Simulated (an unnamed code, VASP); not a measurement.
# Na8Mg4Si14B14O57 (glassy 48SiO2-24B2O3-14Na2O-14MgO (mol %)): VASP beside the unnamed code

One calculation is typed for both programs; each brings its own data sets. How far apart do they land? Of the first pair: The structure shown is the start of the unnamed-code relaxation below; VASP solves that cell, so the two are compared at the walk's first step.

Method: plane waves, with VASP 6.6.1 beside it; LDA, in the unnamed code.

### 1. The starting structure

The cell holds 97 atoms: 14 Si, 14 B, 8 Na, 4 Mg and 57 O. Cell: a = 10.570 Å, b = 10.570 Å, c = 10.570 Å, α = 90.0°, β = 90.0°, γ = 90.0°. As first built, before any earlier steps moved the atoms or strained the cell (in the runner's words): 97 atoms (14 Si, 14 B, 8 Na, 4 Mg, 57 O) placed at random at 2.27 g/cm^3, melted at 3000 K for 20 ps at fixed volume with the Buckingham and Coulomb pair potential of Guillot and Sator (Geochim. Cosmochim. Acta 71, 1249 (2007)) with the boron terms of Wang et al. (J. Non-Cryst. Solids 498, 294 (2018)). Quenched from 3000 K to 300 K at 50 K/ps and fixed volume, held 10 ps at zero pressure.

### 2. The unnamed code: relaxation, LDA

The unnamed code runs on its default PAW (the set named soft_2) files.

The two programs are compared at the cell with which this relaxation starts, whose forces are those of its first step.

input.yaml

```yaml
crystal:
  lattice:
    - [10.57026, 0.0, 0.0]
    - [0.0, 10.57026, 0.0]
    - [0.0, 0.0, 10.57026]
  atoms:
    - { symbol: Si, position: [0.55544, 0.7456, 0.64305] }
    - { symbol: Si, position: [0.47694, 0.46356, 0.71996] }
    - { symbol: Si, position: [0.31149, 0.87158, 0.50581] }
    - { symbol: Si, position: [0.22882, 0.90853, 0.04475] }
    - { symbol: Si, position: [0.4562, 0.27388, 0.18519] }
    - { symbol: Si, position: [0.39732, 0.06081, 0.8727] }
    - { symbol: Si, position: [0.1271, 0.27356, 0.38348] }
    - { symbol: Si, position: [0.66398, 0.34394, 0.36649] }
    - { symbol: Si, position: [0.07532, 0.49164, 0.68999] }
    - { symbol: Si, position: [0.44439, 0.97426, 0.2505] }
    - { symbol: Si, position: [0.08029, 0.13045, 0.16222] }
    - { symbol: Si, position: [0.95212, 0.23423, 0.61607] }
    - { symbol: Si, position: [0.6627, 0.62362, 0.39094] }
    - { symbol: Si, position: [0.05568, 0.95924, 0.58685] }
    - { symbol: B, position: [0.7223, 0.33657, 0.71743] }
    - { symbol: B, position: [0.40038, 0.58881, 0.32321] }
    - { symbol: B, position: [0.90296, 0.64503, 0.81838] }
    - { symbol: B, position: [0.1328, 0.649, 0.47116] }
    - { symbol: B, position: [0.80685, 0.20294, 0.17481] }
    - { symbol: B, position: [0.18474, 0.36532, 0.14838] }
    - { symbol: B, position: [0.32923, 0.40528, 0.49745] }
    - { symbol: B, position: [0.69305, 0.12017, 0.50948] }
    - { symbol: B, position: [0.83024, 0.33576, 0.9486] }
    - { symbol: B, position: [0.87223, 0.98966, 0.3974] }
    - { symbol: B, position: [0.71399, 0.96051, 0.19714] }
    - { symbol: B, position: [0.59556, 0.99913, 0.718] }
    - { symbol: B, position: [0.43811, 0.30401, 0.93487] }
    - { symbol: B, position: [0.05741, 0.70658, 0.01716] }
    - { symbol: Na, position: [0.21495, 0.76171, 0.76948] }
    - { symbol: Na, position: [0.89667, 0.48792, 0.19406] }
[... 61 atom lines left out ...]
    - { symbol: O, position: [0.63227, 0.03105, 0.5873] }
    - { symbol: O, position: [0.16607, 0.52009, 0.80604] }
    - { symbol: O, position: [0.43725, 0.12755, 0.23744] }
    - { symbol: O, position: [0.22172, 0.74221, 0.47957] }
    - { symbol: O, position: [0.92851, 0.14002, 0.20135] }
    - { symbol: O, position: [0.35574, 0.21035, 0.89689] }
kpoints:
  mp_grid: { grid: [1, 1, 1] }
hamiltonian:
  xc: lda
scf:
  occupations: { method: fermi_dirac, width: 0.025 }
output:
  forces: true
relax:
  f_tol: 0.05
  max_steps: 150
  cell: {}
```

Command:

```console
dft run input.yaml --threads 4 --pin off --max-ram 8192MiB --backend cpu --events-out ev --progress --plain --runs-dir out
```

Numbers of over 12 decimals in the logs are rounded to 6 here.

The program printed:

```text
Engine: dft, x86_64-unknown-linux-gnu
Pseudopotentials: kind: paw
Pseudopotential: Si, paw, valence charge 4, recommended cutoff 420 eV (normal), Si.paw
Pseudopotential: B, paw, valence charge 3, recommended cutoff 420 eV (normal), B.paw
Pseudopotential: Na, paw, valence charge 9, recommended cutoff 420 eV (normal), Na.paw
Pseudopotential: Mg, paw, valence charge 10, recommended cutoff 420 eV (normal), Mg.paw
Pseudopotential: O, paw, valence charge 6, recommended cutoff 420 eV (normal), O.paw
Functional definition: SPW92
  exchange = slater_x
  correlation = pw_c
Crystal: 97 atoms, lattice volume = 1181.019 Å³
Basis set: ecut = 420 eV, 22983 PW (Γ)
Bands: 373, of which v1, the nominal top of the filled ones, is band 276 counted from 1 (275 counted from 0)
Symmetry: 1 space group operations
Space group: P1 (ITA 1), of the structure as read, at distance tolerance 1.1e-4 Å
k-points: 1
Non-local potential: Si, projectors of the file, l = 0: 2, l = 1: 2, l = 2: 2
Non-local potential: B, projectors of the file, l = 0: 2, l = 1: 2, l = 2: 1
Non-local potential: Na, projectors of the file, l = 0: 3, l = 1: 2, l = 2: 1
Non-local potential: Mg, projectors of the file, l = 0: 3, l = 1: 2, l = 2: 1
Non-local potential: O, projectors of the file, l = 0: 2, l = 1: 2, l = 2: 1
PAW form: soft (Blöchl's): semilocal exchange-correlation on the pseudo side does not see the compensation charge
PAW frozen core: Si, regenerated for the run's functional, and the local potential with it (the file was generated under x = pbe(κ = 0.804, μ = 0.219515), c = pbe(β = 0.066725))
PAW frozen core: B, regenerated for the run's functional, and the local potential with it (the file was generated under x = pbe(κ = 0.804, μ = 0.219515), c = pbe(β = 0.066725))
PAW frozen core: Na, regenerated for the run's functional, and the local potential with it (the file was generated under x = pbe(κ = 0.804, μ = 0.219515), c = pbe(β = 0.066725))
PAW frozen core: Mg, regenerated for the run's functional, and the local potential with it (the file was generated under x = pbe(κ = 0.804, μ = 0.219515), c = pbe(β = 0.066725))
PAW frozen core: O, regenerated for the run's functional, and the local potential with it (the file was generated under x = pbe(κ = 0.804, μ = 0.219515), c = pbe(β = 0.066725))
PAW one-centre angular grid: Si, 110 points (default); XC on 64 Gauss nodes
PAW one-centre angular grid: B, 110 points (default); XC on 64 Gauss nodes
PAW one-centre angular grid: Na, 110 points (default); XC on 64 Gauss nodes
PAW one-centre angular grid: Mg, 110 points (default); XC on 64 Gauss nodes
PAW one-centre angular grid: O, 110 points (default); XC on 64 Gauss nodes
Initial density: superposition of atomic densities (neutral atoms: chi_scale 0, normalization atom), corrected by the library's trained network
Initial wavefunctions: pseudopotential atomic-orbital guess
Functional: x = slater, c = lda
SCF iter   1: F=—  HF=-61700.957009 eV  |F-HF|=—  |Δ(HF+E_count)|=         —  Δρ=1.36e-2  dr2=2.03e0  ethr=1.77e-3  ⟨swp⟩=6.0  Hψ=1607  notcnv=0  defer=51
preconditioner: auto → Resta (q_TF=auto, 2.403 Å⁻¹)  ε∞=3.0  [insulator: Δε(μ)=1.674 eV  Ē_g=16.980 eV  σ=0.025 eV  W_gap=1.00  n_scr=256 (ndim 8)  ℏωp=24.3 eV  f_vac=0.152  D(μ)=0.00/eV (n_scr^D=0)  ε∞_Penn≈3.0]
SCF iter   2: F=—  HF=-61700.349071 eV  |F-HF|=—  |Δ(HF+E_count)|=   6.08e-1  Δρ=4.05e-3  dr2=1.27e-1  ethr=3.68e-4  ⟨swp⟩=2.0  Hψ=617  notcnv=0  defer=89
SCF iter   3: F=—  HF=-61700.314237 eV  |F-HF|=—  |Δ(HF+E_count)|=   3.48e-2  Δρ=1.79e-3  dr2=4.23e-2  ethr=2.30e-5  ⟨swp⟩=2.0  Hψ=537  notcnv=0  defer=89
SCF iter   4: F=—  HF=-61700.302500 eV  |F-HF|=—  |Δ(HF+E_count)|=   1.17e-2  Δρ=9.33e-4  dr2=9.48e-3  ethr=7.66e-6  ⟨swp⟩=2.0  Hψ=472  notcnv=0  defer=89
SCF iter   5: F=—  HF=-61700.300476 eV  |F-HF|=—  |Δ(HF+E_count)|=   2.02e-3  Δρ=2.51e-4  dr2=9.22e-4  ethr=1.72e-6  ⟨swp⟩=3.0  Hψ=692  notcnv=0  defer=87
SCF iter   6: F=—  HF=-61700.300459 eV  |F-HF|=—  |Δ(HF+E_count)|=   1.66e-5  Δρ=1.09e-4  dr2=1.60e-4  ethr=1.67e-7  ⟨swp⟩=2.0  Hψ=538  notcnv=0  defer=87
SCF iter   7: F=—  HF=-61700.300473 eV  |F-HF|=—  |Δ(HF+E_count)|=   1.39e-5  Δρ=5.80e-5  dr2=3.91e-5  ethr=2.91e-8  ⟨swp⟩=2.0  Hψ=498  notcnv=0  defer=87
SCF iter   8: F=—  HF=-61700.302068 eV  |F-HF|=—  |Δ(HF+E_count)|=   1.59e-3  Δρ=1.69e-5  dr2=4.51e-6  ethr=7.08e-9  ⟨swp⟩=2.0  Hψ=498  notcnv=0  defer=87
SCF iter   9: F=—  HF=-61700.302069 eV  |F-HF|=—  |Δ(HF+E_count)|=   1.62e-6  Δρ=9.94e-6  dr2=1.26e-6  ethr=8.18e-10  ⟨swp⟩=2.0  Hψ=538  notcnv=0  defer=87
SCF iter  10: F=—  HF=-61700.302070 eV  |F-HF|=—  |Δ(HF+E_count)|=   1.62e-7  Δρ=3.73e-6  dr2=2.03e-7  ethr=2.28e-10  ⟨swp⟩=2.0  Hψ=537  notcnv=0  defer=87
[...]
atom  95  O      0.00352906    -0.00709693     0.02206354
  atom  96  O     -0.00393511    -0.00201387    -0.00404715
  atom  97  O     -0.00309511    -0.00059688    -0.00050454
  max |Σ_I F_I| component: 1.33e-4 eV/Å
--- Stress (GPa, compression-positive) ---
       -0.024498       0.006243       0.001242
        0.006243       0.000008       0.001647
        0.001242       0.001647      -0.008488
  P = ⅓ Tr σ = -0.0110 GPa (-0.110 kbar)
--- Relaxed structure (34 steps of the walk, 28 accepted, 3 SCFs on fresh bases) ---
  F+E_penalty+E_count = -61709.79766811 eV   max|allowed force component| = 2.206e-2 eV/Å   (the final SCF, on the basis selected at the relaxed cell)
  cell:  # Å, volume = 1119.1979 Å³
    - [10.437268, 0.057540, 0.340185]
    - [0.057540, 10.255258, 0.00831979]
    - [0.340185, 0.00831979, 10.467606]
  atoms:
    - { symbol: Si, position: [0.519740, 0.745088, 0.627071] }
    - { symbol: Si, position: [0.477069, 0.463049, 0.721918] }
    - { symbol: Si, position: [0.291794, 0.863328, 0.483628] }
    - { symbol: Si, position: [0.243721, 0.915084, 0.032233] }
    - { symbol: Si, position: [0.443919, 0.257067, 0.173911] }
    - { symbol: Si, position: [0.427362, 0.059857, 0.872384] }
    - { symbol: Si, position: [0.140168, 0.295533, 0.380251] }
    - { symbol: Si, position: [0.653857, 0.317413, 0.350685] }
    - { symbol: Si, position: [0.067164, 0.499292, 0.704945] }
    - { symbol: Si, position: [0.445111, 0.953072, 0.222564] }
    - { symbol: Si, position: [0.081173, 0.144220, 0.164657] }
    - { symbol: Si, position: [0.959002, 0.254631, 0.612861] }
    - { symbol: Si, position: [0.648302, 0.607604, 0.379468] }
    - { symbol: Si, position: [0.037781, 0.961442, 0.572539] }
    - { symbol: B, position: [0.725015, 0.347775, 0.725229] }
    - { symbol: B, position: [0.400666, 0.583293, 0.325770] }
    - { symbol: B, position: [0.889796, 0.638398, 0.851221] }
    - { symbol: B, position: [0.112449, 0.645004, 0.475971] }
    - { symbol: B, position: [0.806946, 0.195567, 0.165871] }
    - { symbol: B, position: [0.189608, 0.378383, 0.145093] }
    - { symbol: B, position: [0.338641, 0.416463, 0.508918] }
    - { symbol: B, position: [0.700753, 0.109122, 0.496710] }
    - { symbol: B, position: [0.820637, 0.343409, 0.952321] }
    - { symbol: B, position: [0.866120, 0.995038, 0.378810] }
    - { symbol: B, position: [0.718068, 0.962894, 0.182498] }
    - { symbol: B, position: [0.626109, 0.985841, 0.710289] }
    - { symbol: B, position: [0.445975, 0.309412, 0.927751] }
    - { symbol: B, position: [0.052847, 0.728132, 0.021501] }
    - { symbol: Na, position: [0.178184, 0.750500, 0.769201] }
    - { symbol: Na, position: [0.897603, 0.458393, 0.346810] }
    - { symbol: Na, position: [0.887283, 0.908158, 0.862908] }
    - { symbol: Na, position: [0.623164, 0.830483, 0.925700] }
    - { symbol: Na, position: [0.803883, 0.750633, 0.651511] }
    - { symbol: Na, position: [0.374789, 0.567915, 0.048782] }
    - { symbol: Na, position: [0.418662, 0.160133, 0.568215] }
    - { symbol: Na, position: [0.787545, 0.686413, 0.088455] }
    - { symbol: Mg, position: [0.919161, 0.767425, 0.306223] }
    - { symbol: Mg, position: [0.084970, 0.414594, 0.947370] }
    - { symbol: Mg, position: [0.692222, 0.081409, 0.978383] }
    - { symbol: Mg, position: [0.134309, 0.598335, 0.226214] }
    - { symbol: O, position: [0.523765, 0.328426, 0.278226] }
    - { symbol: O, position: [0.296183, 0.972545, 0.894056] }
    - { symbol: O, position: [0.591068, 0.907391, 0.223016] }
    - { symbol: O, position: [0.671437, 0.455720, 0.422848] }
    - { symbol: O, position: [0.969986, 0.931832, 0.432749] }
    - { symbol: O, position: [0.514623, 0.288746, 0.032916] }
    - { symbol: O, position: [0.809038, 0.292312, 0.633897] }
    - { symbol: O, position: [0.144822, 0.158649, 0.303749] }
    - { symbol: O, position: [0.024788, 0.637187, 0.388220] }
    - { symbol: O, position: [0.137150, 0.010621, 0.100326] }
    - { symbol: O, position: [0.355813, 0.875568, 0.123678] }
    - { symbol: O, position: [0.389209, 0.818261, 0.589842] }
    - { symbol: O, position: [0.617369, 0.692854, 0.510468] }
    - { symbol: O, position: [0.315616, 0.341377, 0.173075] }
    - { symbol: O, position: [0.619542, 0.208702, 0.463655] }
    - { symbol: O, position: [0.615896, 0.401575, 0.681678] }
    - { symbol: O, position: [0.526559, 0.615750, 0.291187] }
    - { symbol: O, position: [-0.00906105, 0.695576, 0.916782] }
    - { symbol: O, position: [0.470835, 0.619324, 0.712067] }
    - { symbol: O, position: [0.179233, 0.493377, 0.074057] }
    - { symbol: O, position: [0.00259808, 0.849253, 0.671316] }
    - { symbol: O, position: [0.00915539, 0.305567, 0.471721] }
    - { symbol: O, position: [0.819162, 0.107339, 0.430720] }
    - { symbol: O, position: [0.929891, 0.575543, 0.735684] }
[...]
- { symbol: O, position: [0.382690, 0.521638, 0.445322] }
    - { symbol: O, position: [1.008794, 0.713565, 0.143842] }
    - { symbol: O, position: [0.669490, 0.012688, 0.576983] }
    - { symbol: O, position: [0.165326, 0.520994, 0.810198] }
    - { symbol: O, position: [0.416352, 0.108804, 0.213023] }
    - { symbol: O, position: [0.199451, 0.742461, 0.466054] }
    - { symbol: O, position: [0.930547, 0.137594, 0.186417] }
    - { symbol: O, position: [0.378753, 0.214219, 0.874963] }
```

Run time: 5 min. Hardware: 4 threads of Intel Xeon Platinum 8375C at 2.90GHz (Ice Lake), shared host; peak memory 1.5 GiB.

In the SCF lines HF is the Harris–Foulkes energy and dr2 the Hartree energy of the density residual, in eV; the loop may stop once dr2 is under the threshold and the program's other checks hold. Hψ counts applications of the Hamiltonian.

### 3. VASP: single point, LDA, start cell, pair 1

The same cell, functional (in two slightly different forms), mesh and smearing now go to VASP, with its own data sets.

Lines of VASP's logs that name or quote its potential files are left out.

INCAR

```
SYSTEM = Na8Mg4Si14B14O57
PREC = Accurate
ENCUT = 520
EDIFF = 1E-06
NELM = 120
ISMEAR = -1
SIGMA = 0.025
LREAL = Auto
ALGO = Normal
GGA = CA
NBANDS = 320
LORBIT = 11
LWAVE = .FALSE.
LCHARG = .FALSE.
ISIF = 2
LASPH = .TRUE.
GGA_COMPAT = .FALSE.
EFERMI = MIDGAP
NCORE = 2
```

POSCAR

```
Na8Mg4Si14B14O57
1.0
   10.5702600000      0.0000000000      0.0000000000
    0.0000000000     10.5702600000      0.0000000000
    0.0000000000      0.0000000000     10.5702600000
Si B Na Mg O
14 14 8 4 57
Direct
    0.5554357225      0.7456013381      0.6430494614
    0.4769419106      0.4635552957      0.7199633689
    0.3114871347      0.8715774257      0.5058059121
    0.2288212400      0.9085301591      0.0447481897
    0.4562044831      0.2738816264      0.1851893899
    0.3973222986      0.0608121276      0.8727032258
    0.1271018877      0.2735599692      0.3834815795
    0.6639760990      0.3439366676      0.3664905121
    0.0753245426      0.4916435357      0.6899924884
    0.4443883121      0.9742617495      0.2504952574
    0.0802913079      0.1304509066      0.1622192832
    0.9521241672      0.2342326490      0.6160681005
    0.6626989308      0.6236175837      0.3909364576
    0.0556845338      0.9592384672      0.5868540604
    0.7223001137      0.3365669340      0.7174279535
    0.4003780418      0.5888123849      0.3232087006
    0.9029579216      0.6450267070      0.8183810048
    0.1327971119      0.6490001192      0.4711615419
    0.8068486489      0.2029372977      0.1748112156
    0.1847447461      0.3653174094      0.1483785640
    0.3292255820      0.4052785835      0.4974522859
    0.6930482315      0.1201673374      0.5094765881
    0.8302444784      0.3357627911      0.9485953988
    0.8722302006      0.9896634520      0.3973979826
    0.7139937901      0.9605061749      0.1971380080
    0.5955577252      0.9991334177      0.7179955838
    0.4381065366      0.3040133355      0.9348682057
    0.0574063457      0.7065767540      0.0171613565
    0.2149521393      0.7617125785      0.7694796533
    0.8966666856      0.4879160967      0.1940633438
[... 61 atom lines left out ...]
    0.6322739460      0.0310493782      0.5872987041
    0.1660697088      0.5200912750      0.8060445060
    0.4372456307      0.1275465315      0.2374397602
    0.2217164005      0.7422144772      0.4795719311
    0.9285107462      0.1400154774      0.2013479328
    0.3557433781      0.2103543338      0.8968937377
```

KPOINTS

```
Automatic mesh
0
Gamma
1 1 1
0 0 0
```

The projector-augmented-wave data sets are Si, B, Na_pv, Mg and O (LDA family, release 64).

Command:

```console
mpirun -np 8 vasp_gam
```

The program printed:

```text
[banner, memory and clock lines left out]
running    8 mpi-ranks, on    1 nodes
[...]
LDA part: xc-table for (Slater(with rela. corr.)+CA(PZ))
 , standard interpolation
 POSCAR, INCAR and KPOINTS ok, starting setup
[...]
entering main loop
       N       E                     dE             d eps       ncg     rms          rms(c)
DAV:   1     0.590400078440E+04    0.59040E+04   -0.28313E+05   648   0.168E+03
DAV:   2    -0.101997013437E+03   -0.60060E+04   -0.56990E+04   760   0.447E+02
DAV:   3    -0.829151136675E+03   -0.72715E+03   -0.71403E+03   712   0.177E+02
DAV:   4    -0.864230965187E+03   -0.35080E+02   -0.34691E+02   776   0.421E+01
[...]
DAV:  17    -0.770555990454E+03    0.10160E-06   -0.82185E-05   760   0.212E-02    0.150E-02
DAV:  18    -0.770555986675E+03    0.37791E-05   -0.12820E-05   712   0.870E-03    0.740E-03
DAV:  19    -0.770555986171E+03    0.50346E-06   -0.74612E-06   672   0.762E-03
   1 F= -.77055599E+03 E0= -.77055599E+03  d E =-.394472E-10
```

OUTCAR, selected parts (step 3):

```text
  FREE ENERGIE OF THE ION-ELECTRON SYSTEM (eV)
  ---------------------------------------------------
  free  energy   TOTEN  =      -770.5559861714 eV

  energy  without entropy=     -770.5559861713  energy(sigma->0) =     -770.55598617
```

The run ends at a pressure of -6.43 GPa, with forces up to 4.3 eV/Å.

(Continued in part 2 of 2.)

[Lines on the potential files, build, host, timing and source positions are cut from VASP's logs without a mark.]

[Logs are printed without paths, hosts, clocks, repeated set-up lines and the standing remarks that a program may print on its own settings, such as how far it seeks lower states.]

[Hosts, paths, dates, database ids (printed as entryN), source tags and the programs' standing remarks are cut or masked in the printed files.]

[VASP runs that did not converge can be left out without a line of their own.]
